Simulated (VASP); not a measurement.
# TiIN (Pmmn) in VASP: electric field gradients with PBEsol

Aim: the electric field gradients of TiIN with PBEsol.

Program: VASP 6.6.1. These are calculated values, not measurements. Logs are shortened: lines on timing, memory, paths and dates and some standing lists are left out, and cuts for length are marked.

## 1. The cell of the first run

The structure is orthorhombic, space group Pmmn (No. 59). The conventional cell has a = 3.515 Å, b = 3.941 Å, c = 8.955 Å, α = 90.00°, β = 90.00°, γ = 90.00°. Within 3.7 Å of I (site symmetry mm2) lie 2 Ti at 2.74 Å and 5 N at 3.09 to 3.67 Å and 2 I at 3.52 Å. Ti (site symmetry mm2) has 4 N at 2.01 to 2.02 Å and 2 I at 2.74 Å within 2.8 Å. N (site symmetry mm2) has 4 Ti at 2.01 to 2.02 Å and 4 N at 2.69 Å within 2.7 Å.

## 2. Electric field gradients, PBEsol

Input file INCAR:

```
PREC = Accurate ; ENCUT = 520
EDIFF = 1E-8 ; ISMEAR = -1
SIGMA = 0.02 ; LREAL = F
LASPH = T ; NELM = 80
ALGO = Normal ; ISIF = 2
LWAVE = F ; LCHARG = F
GGA = PS ; LEFG = T
NBANDS = 33
```

Input file KPOINTS:

```
Automatic mesh
0
Gamma
  7 6 3
```

Input file POSCAR:

```
TiIN
1.0
    3.5150000000      0.0000000000      0.0000000000
    0.0000000000      3.9410000000      0.0000000000
    0.0000000000      0.0000000000      8.9550000000
I Ti N
2 2 2
Direct
    0.0000000000      0.0000000000      0.6850000000
    0.5000000000      0.5000000000      0.3150000000
    0.5000000000      0.0000000000      0.9200000000
    0.0000000000      0.5000000000      0.0800000000
    0.0000000000      0.0000000000      0.0300000000
    0.5000000000      0.5000000000      0.9700000000
```

Potentials or basis: VASP PAW PBE potentials, release 64 (I, Ti_sv, N).

On the command line:

```sh
$ cat potpaw_PBE.64/I/POTCAR potpaw_PBE.64/Ti_sv/POTCAR potpaw_PBE.64/N/POTCAR > POTCAR
$ mpirun -np 1 vasp_std > vasp.out
```

OUTCAR:

```text
PREC = Accurate
   ENCUT = 520
   EDIFF = 1E-8
   ISMEAR = -1
   LREAL = F
   LASPH = T
   NELM = 80
   ISIF = 2
   GGA = PS

 ion  position               nearest neighbor table
   1  0.000  0.000  0.685-   3 2.74   3 2.74
   2  0.500  0.500  0.315-   4 2.74   4 2.74
   3  0.500  0.000  0.920-   5 2.01   5 2.01   6 2.02   6 2.02   1 2.74   1 2.74
   4  0.000  0.500  0.080-   6 2.01   6 2.01   5 2.02   5 2.02   2 2.74   2 2.74
   5  0.000  0.000  0.030-   3 2.01   3 2.01   4 2.02   4 2.02
   6  0.500  0.500  0.970-   4 2.01   4 2.01   3 2.02   3 2.02

  LATTYP: Found a simple orthorhombic cell.
 ALAT       =     3.5150000000
 B/A-ratio  =     1.1211948791
 C/A-ratio  =     2.5476529161

  Lattice vectors:

 A1 = (   3.5150000000,   0.0000000000,   0.0000000000)
 A2 = (   0.0000000000,   3.9410000000,   0.0000000000)
 A3 = (   0.0000000000,   0.0000000000,   8.9550000000)

Analysis of symmetry for initial positions (statically):
=====================================================================
 Subroutine PRICEL returns:
 Original cell was already a primitive cell.

 Routine SETGRP: Setting up the symmetry group for a
 simple orthorhombic supercell.

 Subroutine GETGRP returns: Found  8 space group operations
 (whereof  4 operations were pure point group operations)
 out of a pool of  8 trial point group operations.

The static configuration has the point symmetry C_2v.
 The point group associated with its full space group is D_2h.

Analysis of symmetry for dynamics (positions and initial velocities):
=====================================================================
 Subroutine PRICEL returns:
 Original cell was already a primitive cell.

 Routine SETGRP: Setting up the symmetry group for a
 simple orthorhombic supercell.

 Subroutine GETGRP returns: Found  8 space group operations
 (whereof  4 operations were pure point group operations)
 out of a pool of  8 trial point group operations.

The dynamic configuration has the point symmetry C_2v.
 The point group associated with its full space group is D_2h.

 Subroutine INISYM returns: Found  8 space group operations
 (whereof  4 operations are pure point group operations),
 and found     1 'primitive' translations

----------------------------------------------------------------------------------------

                                     Primitive cell

  volume of cell :     124.0502

  direct lattice vectors                    reciprocal lattice vectors
     3.515000000  0.000000000  0.000000000     0.284495021  0.000000000  0.000000000
     0.000000000  3.941000000  0.000000000     0.000000000  0.253742705  0.000000000
     0.000000000  0.000000000  8.955000000     0.000000000  0.000000000  0.111669458

  length of vectors
     3.515000000  3.941000000  8.955000000     0.284495021  0.253742705  0.111669458

  position of ions in fractional coordinates (direct lattice)
     0.000000000  0.000000000  0.685000000
     0.500000000  0.500000000  0.315000000
     0.500000000  0.000000000  0.920000000
     0.000000000  0.500000000  0.080000000
     0.000000000  0.000000000  0.030000000
     0.500000000  0.500000000  0.970000000

  ion indices of the primitive-cell ions
   primitive index   ion index
                 1           1
                 2           2
                 3           3
                 4           4
                 5           5
                 6           6

----------------------------------------------------------------------------------------

 KPOINTS: Automatic mesh

Automatic generation of k-mesh.
 Grid dimensions read from file:
 generate k-points for:    7    6    3

 Generating k-lattice:

  Cartesian coordinates                     Fractional coordinates (reciprocal lattice)
     0.040642146  0.000000000  0.000000000     0.142857143  0.000000000  0.000000000
     0.000000000  0.042290451  0.000000000     0.000000000  0.166666667  0.000000000
     0.000000000  0.000000000  0.037223153     0.000000000  0.000000000  0.333333333

  Length of vectors
     0.040642146  0.042290451  0.037223153

  Shift w.r.t. Gamma in fractional coordinates (k-lattice)
     0.000000000  0.000000000  0.000000000

 Subroutine IBZKPT returns following result:
 ===========================================

 Found     32 irreducible k-points:

 Following reciprocal coordinates:
            Coordinates               Weight
  0.000000  0.000000  0.000000      1.000000
  0.142857  0.000000  0.000000      2.000000
  0.285714  0.000000  0.000000      2.000000
  0.428571  0.000000  0.000000      2.000000
  0.000000  0.166667  0.000000      2.000000
  0.142857  0.166667  0.000000      4.000000
[... 16 lines left out ...]
  0.285714  0.166667  0.333333      8.000000
  0.428571  0.166667  0.333333      8.000000
 [... further k-points ...]
   k-points           NKPTS =     32   k-points in BZ     NKDIM =     32   number of bands    NBANDS=     33
   number of dos      NEDOS =    301   number of ions     NIONS =      6
   total plane-waves  NPLWV =  58800
   dimension x,y,z NGX =    28 NGY =   30 NGZ =   70
   dimension x,y,z NGXF=    56 NGYF=   60 NGZF=  140
   ions per type =               2   2   2
   NGX,Y,Z   is equivalent  to a cutoff of  13.24, 12.66, 13.00 a.u.
   NGXF,Y,Z  is equivalent  to a cutoff of  26.49, 25.31, 25.99 a.u.
 SYSTEM =  unknown system
   PREC   = accura    normal or accurate (medium, high low for compatibility)
   ISTART =      0    job   : 0-new  1-cont  2-samecut
   ICHARG =      2    charge: 1-file 2-atom 10-const
   ISPIN  =      1    spin polarized calculation?
   LNONCOLLINEAR =      F non collinear calculations
   LSORBIT =      F    spin-orbit coupling
   LASPH  =      T    aspherical Exc in radial PAW
   ENCUT  =  520.0 eV  38.22 Ry    6.18 a.u.   6.54  7.33 16.65*2*pi/ulx,y,z
   NELM   =     80;   NELMIN=  2; NELMDL= -5     # of ELM steps
   EDIFF  = 0.1E-07   stopping-criterion for ELM
   LREAL  =      F    real-space projection
   EDIFFG = 0.1E-06   stopping-criterion for IOM
   NSW    =      0    number of steps for IOM
   IBRION =     -1    ionic relax: 0-MD 1-quasi-New 2-CG
   NFREE  =      0    steps in history (QN), initial steepest desc. (CG)
   ISIF   =      2    stress and relaxation
   ISYM   =      2    0-nonsym 1-usesym 2-fastsym
   POTIM  = 0.5000    time-step for ionic-motion
   TEBEG  =    0.0;   TEEND  =   0.0 temperature during run
   PSTRESS=    0.0 pullay stress
   NELECT =      48.0000    total number of electrons
   NUPDOWN=      -1.0000    fix difference up-down
   EMIN   =  10.00;   EMAX   =-10.00  energy-range for DOS
   EFERMI =   0.00;   METHOD = LEGACY
   ISMEAR =    -1;   SIGMA  =   0.02  broadening in eV -4-tet -1-fermi 0-gaus
   EFERMI_NEDOS =   21; number of points for ismear=-14 and -15
   IALGO  =     38    algorithm
   IMIX   =      4    mixing-type and parameters
     AMIX     =   0.40;   BMIX     =  1.00
     AMIX_MAG =   1.60;   BMIX_MAG =  1.00
  volume/ion in A,a.u.               =      20.68       139.52
  Fermi-wavevector in a.u.,A,eV,Ry     =   1.192952  2.254351 19.362904  1.423133
  Thomas-Fermi vector in A             =   2.328977
   LORBIT       =      0    0 simple, 1 ext, 2 COOP (PROOUT), +10 PAW based schemes
   GGA     = PS    functional components
   LHFCALC =     F    Hartree Fock is set to
   AEXX    =    0.0000 exact exchange contribution
   IVDW    =     0    specifies the selected vdW correction
   LEPSILON=     F    determine dielectric tensor
   LRPA    =     F    only Hartree local field effects (RPA)
 non-spin polarized calculation
  energy-cutoff  :      520.00
  volume of cell :      124.05
 maximum number of plane-waves:      3362
 NGX is ok and might be reduce to    28
   NGX = 13   NGY = 15   NGZ = 33

 number of electron      47.9999992 magnetization

 Free energy of the ion-electron system (eV)
  ---------------------------------------------------
  ext. energy  EPLUGINS =         0.00000000
  ---------------------------------------------------
  free energy    TOTEN  =       -44.77031873 eV

  energy without entropy =      -44.76960542  energy(sigma->0) =      -44.76996208

 E-fermi :   5.1610     XC(G=0):  -9.8140

 val. band max:        5.0383652905   @ k =   0.0000   0.0000   0.3333
 cond. band min:       5.1727429649   @ k =   0.0000   0.0000   0.0000
 fundamental gap:      0.1343776744
 Fermi energy:         5.1610042046

 k-point     1 :       0.0000    0.0000    0.0000
  band No.  band energies     occupation
      1     -52.0513      2.00000
      2     -51.9846      2.00000
      3     -28.5074      2.00000
      4     -28.4970      2.00000
      5     -28.3992      2.00000
      6     -28.3922      2.00000
[... 25 lines left out ...]
     32       9.3426      0.00000
     33       9.4701      0.00000

 k-point     2 :       0.1429    0.0000    0.0000
  band No.  band energies     occupation
      1     -52.0470      2.00000
      2     -51.9869      2.00000
      3     -28.5091      2.00000
      4     -28.4844      2.00000
      5     -28.4437      2.00000
      6     -28.3612      2.00000
[... 25 lines left out ...]
     32       8.8011      0.00000
     33       9.5077      0.00000
[... 754 lines left out ...]
     32       8.4152      0.00000
     33       9.9267      0.00000

 k-point    24 :       0.4286    0.1667    0.3333
  band No.  band energies     occupation
      1     -52.0192      2.00000
      2     -52.0063      2.00000
      3     -28.5374      2.00000
      4     -28.5330      2.00000
      5     -28.4287      2.00000
      6     -28.3860      2.00000
[... 25 lines left out ...]
     32       8.3157      0.00000
     33       9.5344      0.00000

 [... further k-points ...]
[... 5 lines left out ...]
  --------------------------------------------------------------------------------------
  -------------------------------------------------------------------------------------
  Total        0.3308569     -1.9394443      2.1864257      0.0000000      0.0000000      0.0000000
  in kB        4.2732015    -25.0490090     28.2389117      0.0000000      0.0000000      0.0000000
  external PRESSURE =       2.4877014 kB  Pullay stress =       0.0000000 kB

 VOLUME and BASIS-vectors are now :
 -----------------------------------------------------------------------------
  energy-cutoff  :      520.00
  volume of cell :      124.05
      direct lattice vectors                 reciprocal lattice vectors
     3.515000000  0.000000000  0.000000000     0.284495021  0.000000000  0.000000000
     0.000000000  3.941000000  0.000000000     0.000000000  0.253742705  0.000000000
     0.000000000  0.000000000  8.955000000     0.000000000  0.000000000  0.111669458

 POSITION                                       TOTAL-FORCE (eV/Angst)
 -----------------------------------------------------------------------------------
      0.00000      0.00000      6.13418         0.000000      0.000000     -0.574341
      1.75750      1.97050      2.82082         0.000000      0.000000      0.574341
      1.75750      0.00000      8.23860         0.000000      0.000000      0.860709
      0.00000      1.97050      0.71640         0.000000      0.000000     -0.860709
      0.00000      0.00000      0.26865         0.000000      0.000000      0.321270
      1.75750      1.97050      8.68635         0.000000      0.000000     -0.321270
 -----------------------------------------------------------------------------------
    total drift:                                0.000000      0.000000      0.000000

  FREE ENERGIE OF THE ION-ELECTRON SYSTEM (eV)
  ---------------------------------------------------
  free  energy   TOTEN  =       -44.7703187270 eV

  energy  without entropy=      -44.7696054247  energy(sigma->0) =      -44.76996208

 Electric field gradients (V/A^2)
---------------------------------------------------------------------
 ion       V_xx      V_yy      V_zz      V_xy      V_xz      V_yz
---------------------------------------------------------------------
   1     129.670  -194.451    64.782     0.000     0.000     0.000
   2     129.670  -194.451    64.782     0.000     0.000     0.000
   3     -26.876   -36.768    63.644     0.000    -0.000    -0.000
   4     -26.876   -36.768    63.644     0.000    -0.000     0.000
   5      -4.007    -4.598     8.605    -0.000     0.000     0.000
   6      -4.007    -4.598     8.605    -0.000     0.000     0.000
---------------------------------------------------------------------

 Electric field gradients after diagonalization (V/A^2)
 (convention: |V_zz| > |V_xx| > |V_yy|)
----------------------------------------------------------------------
 ion       V_xx      V_yy      V_zz     asymmetry (V_yy - V_xx)/ V_zz
----------------------------------------------------------------------
   1     129.670    64.782  -194.451       0.334
   2     129.670    64.782  -194.451       0.334
   3     -36.768   -26.876    63.644       0.155
   4     -36.768   -26.876    63.644       0.155
   5      -4.598    -4.007     8.605       0.069
   6      -4.598    -4.007     8.605       0.069
----------------------------------------------------------------------

           NMR quadrupolar parameters

 Cq : quadrupolar parameter    Cq=e*Q*V_zz/h
 eta: asymmetry parameters     (V_yy - V_xx)/ V_zz
 Q  : nuclear electric quadrupole moment in mb (millibarn)
----------------------------------------------------------------------
 ion       Cq(MHz)       eta       Q (mb)
----------------------------------------------------------------------
   1      -0.470       0.334       1.000
   2      -0.470       0.334       1.000
   3       0.154       0.155       1.000
   4       0.154       0.155       1.000
   5       0.021       0.069       1.000
   6       0.021       0.069       1.000
----------------------------------------------------------------------
```

Wall time 1.9 min (1 thread of AMD EPYC 9R45 (Zen 5), shared host); peak memory 0.27 GiB.

Results:

```yaml
Free_energy: -44.7703 eV
Pressure: 0.2 GPa
Largest_force: 0.861 eV/Å
Band_gap_on_the_k_mesh: 0.01 eV
Largest_electric_field_gradient_by_atom: I -194.5; Ti +63.6; N +8.6 V/Å²
```

Forces on the atoms (eV/Å):
```
I    0.000  0.000 -0.574
I    0.000  0.000  0.574
Ti   0.000  0.000  0.861
Ti   0.000  0.000 -0.861
N    0.000  0.000  0.321
N    0.000  0.000 -0.321
```

Stress tensor (GPa, compression positive):
```
 0.43  0.00  0.00
 0.00 -2.50  0.00
 0.00  0.00  2.82
```

Electric field gradients, principal values (V/Å²):
```csv
atom,least,middle,greatest (by size)
1 I,64.782,129.670,-194.451
2 I,64.782,129.670,-194.451
3 Ti,-26.876,-36.768,63.644
4 Ti,-26.876,-36.768,63.644
5 N,-4.007,-4.598,8.605
6 N,-4.007,-4.598,8.605
```

Caveat: the stress differs along the axes, from -3 to 3 GPa; the smearing spreads over this small gap; semilocal functionals underestimate gaps, and a narrow one can read as zero; without QUAD_EFG the Cq values of the log hold for a quadrupole moment of 1 mb, not for the nuclei; the PAW data sets were made with another functional, which shifts forces and pressure a little; spin-orbit coupling is left out, which moves the levels of the heavy elements; this functional lacks dispersion, which binds layers or chains, so the pressure and a relaxed spacing across them are unreliable. A k mesh can miss the band edges.

The gap in the log of VASP goes by the Fermi energy; the results here count the filled bands.